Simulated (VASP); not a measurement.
# KCaZrSbO6 (F-43m) in VASP: single point with PBE

Aim: the single point of KCaZrSbO6 with PBE.

All numbers are computed with VASP 6.6.1; they aren't measurements. Logs are shortened: lines on timing, memory, paths and dates and some standing lists are left out, and cuts for length are marked.

## (1) The cell of the first run

The structure is cubic, space group F-43m (No. 216). The conventional cell has a = 8.173 Å, b = 8.173 Å, c = 8.173 Å, α = 90.00°, β = 90.00°, γ = 90.00°. Within 3.8 Å of K (site symmetry -43m) lie 12 O at 2.89 Å and 4 Zr at 3.54 Å and 4 Sb at 3.54 Å. Within 3.8 Å of Ca (site symmetry -43m) lie 12 O at 2.89 Å and 4 Zr at 3.54 Å and 4 Sb at 3.54 Å. Zr (site symmetry -43m) has 6 O at 2.09 Å within 2.8 Å. Within 2.6 Å of Sb (site symmetry -43m) lie 6 O at 1.99 Å. O (site symmetry 2mm) has 1 Sb at 1.99 Å and 1 Zr at 2.09 Å within 2.6 Å.

## (2) Single point, PBE

The input, POSCAR:

```
KCaZrSbO6
1.0
    0.0000000000      4.0865830000      4.0865830000
    4.0865830000      0.0000000000      4.0865830000
    4.0865830000      4.0865830000      0.0000000000
K Ca Zr Sb O
1 1 1 1 6
Direct
    0.7500000000      0.7500000000      0.7500000000
    0.2500000000      0.2500000000      0.2500000000
    0.5000000000      0.5000000000      0.5000000000
    0.0000000000      0.0000000000      0.0000000000
    0.7561290000      0.2438710000      0.2438710000
    0.2438710000      0.7561290000      0.7561290000
    0.7561290000      0.7561290000      0.2438710000
    0.2438710000      0.2438710000      0.7561290000
    0.2438710000      0.7561290000      0.2438710000
    0.7561290000      0.2438710000      0.7561290000
```

The input, INCAR.step1:

```
ALGO     = Normal         # electronic algorithm
EDIFF    = 1E-6           # SCF threshold, eV
ENCUT    = 520            # plane-wave cutoff, eV
GGA      = PE             # functional
ISIF     = 2              # what is computed and relaxed
ISMEAR   = 0              # smearing method
LASPH    = T              # aspherical terms in the spheres
LCHARG   = T              # write CHGCAR
LMAXMIX  = 4              # l up to which the mixer works
LREAL    = F              # projectors in reciprocal space
LWAVE    = F              # write WAVECAR
NBANDS   = 47             # bands
NELM     = 60             # most SCF steps
PREC     = Accurate       # precision mode
SIGMA    = 0.01           # smearing width, eV
```

The input, KPOINTS.step1:

```
k-points
0
Gamma
  4 4 4
```

The input, INCAR.step2:

```
ALGO     = Normal         # electronic algorithm
EDIFF    = 1E-6           # SCF threshold, eV
ENCUT    = 520            # plane-wave cutoff, eV
GGA      = PE             # functional
ICHARG   = 11             # starting density
ISIF     = 2              # what is computed and relaxed
ISMEAR   = -5             # smearing method
LASPH    = T              # aspherical terms in the spheres
LCHARG   = F              # write CHGCAR
LMAXMIX  = 4              # l up to which the mixer works
LORBIT   = 11             # projections on sites
LREAL    = F              # projectors in reciprocal space
LWAVE    = F              # write WAVECAR
NBANDS   = 47             # bands
NEDOS    = 2001           # points of the DOS
NELM     = 60             # most SCF steps
PREC     = Accurate       # precision mode
SIGMA    = 0.01           # smearing width, eV
```

The input, KPOINTS.step2:

```
k-points
0
Gamma
  6 6 6
```

Potentials or basis: VASP PAW PBE potentials, release 64 (K_sv, Ca_sv, Zr_sv, Sb, O).

Started as:

```bash
$ cat potpaw_PBE.64/K_sv/POTCAR potpaw_PBE.64/Ca_sv/POTCAR potpaw_PBE.64/Zr_sv/POTCAR potpaw_PBE.64/Sb/POTCAR potpaw_PBE.64/O/POTCAR > POTCAR
$ cp INCAR.step1 INCAR
$ cp KPOINTS.step1 KPOINTS
$ mpirun -np 1 vasp_std > vasp.out
$ cp INCAR.step2 INCAR
$ cp KPOINTS.step2 KPOINTS
$ mpirun -np 1 vasp_std > vasp.out
```

OUTCAR:

```text
EDIFF = 1E-6
   ENCUT = 520
   GGA = PE
   ICHARG = 11
   ISIF = 2
   ISMEAR = -5
   LASPH = T
   LORBIT = 11
   LREAL = F
   NELM = 60
   PREC = Accurate

 ion  position               nearest neighbor table
   1  0.750  0.750  0.750-   3 3.54   3 3.54   3 3.54   4 3.54   4 3.54   4 3.54   4 3.54   3 3.54

   2  0.250  0.250  0.250-
   3  0.500  0.500  0.500-   5 2.09   6 2.09   7 2.09   8 2.09   9 2.09  10 2.09   1 3.54   1 3.54
                             1 3.54   1 3.54
   4  0.000  0.000  0.000-   5 1.99   6 1.99   7 1.99   8 1.99   9 1.99  10 1.99   1 3.54   1 3.54
                             1 3.54   1 3.54
   5  0.756  0.244  0.244-   4 1.99   3 2.09
   6  0.244  0.756  0.756-   4 1.99   3 2.09
   7  0.756  0.756  0.244-   4 1.99   3 2.09
   8  0.244  0.244  0.756-   4 1.99   3 2.09
   9  0.244  0.756  0.244-   4 1.99   3 2.09
  10  0.756  0.244  0.756-   4 1.99   3 2.09

  LATTYP: Found a face centered cubic cell.
 ALAT       =     8.1731660000

  Lattice vectors:

 A1 = (   0.0000000000,   4.0865830000,   4.0865830000)
 A2 = (   4.0865830000,   0.0000000000,   4.0865830000)
 A3 = (   4.0865830000,   4.0865830000,   0.0000000000)

Analysis of symmetry for initial positions (statically):
=====================================================================
 Subroutine PRICEL returns:
 Original cell was already a primitive cell.

 Routine SETGRP: Setting up the symmetry group for a
 face centered cubic supercell.

 Subroutine GETGRP returns: Found 24 space group operations
 (whereof 24 operations were pure point group operations)
 out of a pool of 48 trial point group operations.

The static configuration has the point symmetry T_d .

Analysis of symmetry for dynamics (positions and initial velocities):
=====================================================================
 Subroutine PRICEL returns:
 Original cell was already a primitive cell.

 Routine SETGRP: Setting up the symmetry group for a
 face centered cubic supercell.

 Subroutine GETGRP returns: Found 24 space group operations
 (whereof 24 operations were pure point group operations)
 out of a pool of 48 trial point group operations.

The dynamic configuration has the point symmetry T_d .

 Subroutine INISYM returns: Found 24 space group operations
 (whereof 24 operations are pure point group operations),
 and found     1 'primitive' translations

----------------------------------------------------------------------------------------

                                     Primitive cell

  volume of cell :     136.4932

  direct lattice vectors                    reciprocal lattice vectors
     0.000000000  4.086583000  4.086583000    -0.122351608  0.122351608  0.122351608
     4.086583000  0.000000000  4.086583000     0.122351608 -0.122351608  0.122351608
     4.086583000  4.086583000  0.000000000     0.122351608  0.122351608 -0.122351608

  length of vectors
     5.779301102  5.779301102  5.779301102     0.211919201  0.211919201  0.211919201

  position of ions in fractional coordinates (direct lattice)
     0.750000000  0.750000000  0.750000000
     0.250000000  0.250000000  0.250000000
     0.500000000  0.500000000  0.500000000
     0.000000000  0.000000000  0.000000000
     0.756129000  0.243871000  0.243871000
     0.243871000  0.756129000  0.756129000
     0.756129000  0.756129000  0.243871000
     0.243871000  0.243871000  0.756129000
     0.243871000  0.756129000  0.243871000
     0.756129000  0.243871000  0.756129000

  ion indices of the primitive-cell ions
   primitive index   ion index
                 1           1
                 2           2
                 3           3
                 4           4
                 5           5
                 6           6
                 7           7
                 8           8
                 9           9
                10          10

----------------------------------------------------------------------------------------

 KPOINTS: k-points

Automatic generation of k-mesh.
 Grid dimensions read from file:
 generate k-points for:    6    6    6

 Generating k-lattice:

  Cartesian coordinates                     Fractional coordinates (reciprocal lattice)
    -0.020391935  0.020391935  0.020391935     0.166666667  0.000000000  0.000000000
     0.020391935 -0.020391935  0.020391935     0.000000000  0.166666667  0.000000000
     0.020391935  0.020391935 -0.020391935     0.000000000  0.000000000  0.166666667

  Length of vectors
     0.035319867  0.035319867  0.035319867

  Shift w.r.t. Gamma in fractional coordinates (k-lattice)
     0.000000000  0.000000000  0.000000000

 TETIRR: Found     35 inequivalent tetrahedra from     1296

 Subroutine IBZKPT returns following result:
 ===========================================

 Found     16 irreducible k-points:

 Following reciprocal coordinates:
            Coordinates               Weight
  0.000000  0.000000  0.000000      1.000000
  0.166667  0.000000  0.000000      8.000000
  0.333333  0.000000  0.000000      8.000000
  0.500000  0.000000  0.000000      4.000000
  0.166667  0.166667  0.000000      6.000000
  0.333333  0.166667  0.000000     24.000000
[... 8 lines left out ...]
 -0.333333  0.333333  0.166667     24.000000
 -0.333333  0.500000  0.166667     12.000000
   k-points           NKPTS =     16   k-points in BZ     NKDIM =     16   number of bands    NBANDS=     47
   number of dos      NEDOS =   2001   number of ions     NIONS =     10
   total plane-waves  NPLWV = 110592
   dimension x,y,z NGX =    48 NGY =   48 NGZ =   48
   dimension x,y,z NGXF=    96 NGYF=   96 NGZF=   96
   ions per type =               1   1   1   1   6
   NGX,Y,Z   is equivalent  to a cutoff of  13.81, 13.81, 13.81 a.u.
   NGXF,Y,Z  is equivalent  to a cutoff of  27.62, 27.62, 27.62 a.u.
 SYSTEM =  unknown system
   PREC   = accura    normal or accurate (medium, high low for compatibility)
   ISTART =      0    job   : 0-new  1-cont  2-samecut
   ICHARG =     11    charge: 1-file 2-atom 10-const
   ISPIN  =      1    spin polarized calculation?
   LNONCOLLINEAR =      F non collinear calculations
   LSORBIT =      F    spin-orbit coupling
   LASPH  =      T    aspherical Exc in radial PAW
   ENCUT  =  520.0 eV  38.22 Ry    6.18 a.u.  10.75 10.75 10.75*2*pi/ulx,y,z
   NELM   =     60;   NELMIN=  2; NELMDL=  0     # of ELM steps
   EDIFF  = 0.1E-05   stopping-criterion for ELM
   LREAL  =      F    real-space projection
   EDIFFG = 0.1E-04   stopping-criterion for IOM
   NSW    =      0    number of steps for IOM
   IBRION =     -1    ionic relax: 0-MD 1-quasi-New 2-CG
   NFREE  =      0    steps in history (QN), initial steepest desc. (CG)
   ISIF   =      2    stress and relaxation
   ISYM   =      2    0-nonsym 1-usesym 2-fastsym
   POTIM  = 0.5000    time-step for ionic-motion
   TEBEG  =    0.0;   TEEND  =   0.0 temperature during run
   PSTRESS=    0.0 pullay stress
   NELECT =      72.0000    total number of electrons
   NUPDOWN=      -1.0000    fix difference up-down
   EMIN   =  10.00;   EMAX   =-10.00  energy-range for DOS
   EFERMI =   0.00;   METHOD = LEGACY
   ISMEAR =    -5;   SIGMA  =   0.01  broadening in eV -4-tet -1-fermi 0-gaus
   EFERMI_NEDOS =   21; number of points for ismear=-14 and -15
   IALGO  =     38    algorithm
   IMIX   =      4    mixing-type and parameters
     AMIX     =   0.40;   BMIX     =  1.00
     AMIX_MAG =   1.60;   BMIX_MAG =  1.00
  volume/ion in A,a.u.               =      13.65        92.11
  Fermi-wavevector in a.u.,A,eV,Ry     =   1.322763  2.499659 23.806137  1.749702
  Thomas-Fermi vector in A             =   2.452420
   LORBIT       =     11    0 simple, 1 ext, 2 COOP (PROOUT), +10 PAW based schemes
   GGA     = PE    functional components
   LHFCALC =     F    Hartree Fock is set to
   AEXX    =    0.0000 exact exchange contribution
   IVDW    =     0    specifies the selected vdW correction
   LEPSILON=     F    determine dielectric tensor
   LRPA    =     F    only Hartree local field effects (RPA)
 non-spin polarized calculation
 Fermi weights with tetrahedron method with Bloechl corrections
  energy-cutoff  :      520.00
  volume of cell :      136.49
 maximum number of plane-waves:      3708
 NGX is ok and might be reduce to    48

 number of electron      72.0000011 magnetization

 Free energy of the ion-electron system (eV)
  ---------------------------------------------------
  ext. energy  EPLUGINS =         0.00000000
  ---------------------------------------------------
  free energy    TOTEN  =       -69.53852098 eV

  energy without entropy =      -69.53852098  energy(sigma->0) =      -69.53852098

 E-fermi :   3.7147     XC(G=0): -10.4552

 val. band max:        3.7122000953   @ k =   0.0000   0.0000   0.0000
 cond. band min:       6.9317677982   @ k =   0.5000   0.5000   0.0000
 fundamental gap:      3.2195677028
 Fermi energy:         3.7146500489

 k-point     1 :       0.0000    0.0000    0.0000
  band No.  band energies     occupation
      1     -43.9042      2.00000
      2     -36.2940      2.00000
      3     -23.5800      2.00000
      4     -22.1384      2.00000
      5     -22.1384      2.00000
      6     -22.1384      2.00000
[... 39 lines left out ...]
     46       9.4403      0.00000
     47      12.4870      0.00000
[... 748 lines left out ...]
     46      11.4000      0.00000
     47      11.5428      0.00000

------------------------ aborting loop because EDIFF is reached ----------------------------------------

  FORCE on cell =-STRESS in cart. coord.  units (eV):
  Direction    XX          YY          ZZ          XY          YZ          ZX
  --------------------------------------------------------------------------------------
  -------------------------------------------------------------------------------------
  Total       -1.0857230     -1.0857230     -1.0857230     -0.0000000     -0.0000000      0.0000000
  in kB      -12.7443777    -12.7443777    -12.7443777     -0.0000000     -0.0000000      0.0000000
  external PRESSURE =     -12.7443777 kB  Pullay stress =       0.0000000 kB

 VOLUME and BASIS-vectors are now :
 -----------------------------------------------------------------------------
  energy-cutoff  :      520.00
  volume of cell :      136.49
      direct lattice vectors                 reciprocal lattice vectors
     0.000000000  4.086583000  4.086583000    -0.122351608  0.122351608  0.122351608
     4.086583000  0.000000000  4.086583000     0.122351608 -0.122351608  0.122351608
     4.086583000  4.086583000  0.000000000     0.122351608  0.122351608 -0.122351608

 POSITION                                       TOTAL-FORCE (eV/Angst)
 -----------------------------------------------------------------------------------
      6.12987      6.12987      6.12987        -0.000000     -0.000000      0.000000
      2.04329      2.04329      2.04329        -0.000000     -0.000000      0.000000
      4.08658      4.08658      4.08658        -0.000000      0.000000      0.000000
      0.00000      0.00000      0.00000        -0.000000      0.000000      0.000000
      1.99320      4.08658      4.08658         0.237276     -0.000000     -0.000000
      6.17997      4.08658      4.08658        -0.237276     -0.000000     -0.000000
      4.08658      4.08658      6.17997        -0.000000     -0.000000     -0.237276
      4.08658      4.08658      1.99320        -0.000000     -0.000000      0.237276
      4.08658      1.99320      4.08658        -0.000000      0.237276     -0.000000
      4.08658      6.17997      4.08658        -0.000000     -0.237276     -0.000000
 -----------------------------------------------------------------------------------
    total drift:                                0.000000      0.000000      0.000000

  FREE ENERGIE OF THE ION-ELECTRON SYSTEM (eV)
  ---------------------------------------------------
  free  energy   TOTEN  =       -69.5385209768 eV

  energy  without entropy=      -69.5385209768  energy(sigma->0) =      -69.53852098

 total charge

# of ion       s       p       d       tot
------------------------------------------
    1        1.961   5.600   0.042   7.602
    2        2.008   5.834   0.149   7.991
    3        2.181   6.067   1.391   9.639
    4        0.906   1.050   0.299   2.256
    5        1.562   3.486   0.000   5.048
    6        1.562   3.486   0.000   5.048
    7        1.562   3.486   0.000   5.048
    8        1.562   3.486   0.000   5.048
    9        1.562   3.486   0.000   5.048
   10        1.562   3.486   0.000   5.048
--------------------------------------------------
tot         16.430  39.467   1.882  57.779
```

Wall time 5.4 min (1 thread of Intel Xeon 8259CL, shared host); peak memory 0.37 GiB.

What came out:

```
Valence electrons inside the program's atomic spheres : K 7.60; Ca 7.99; Zr 9.64; Sb 2.26; O 5.05
```

Caveat: spin-orbit coupling is left out, which moves the levels of the heavy elements.
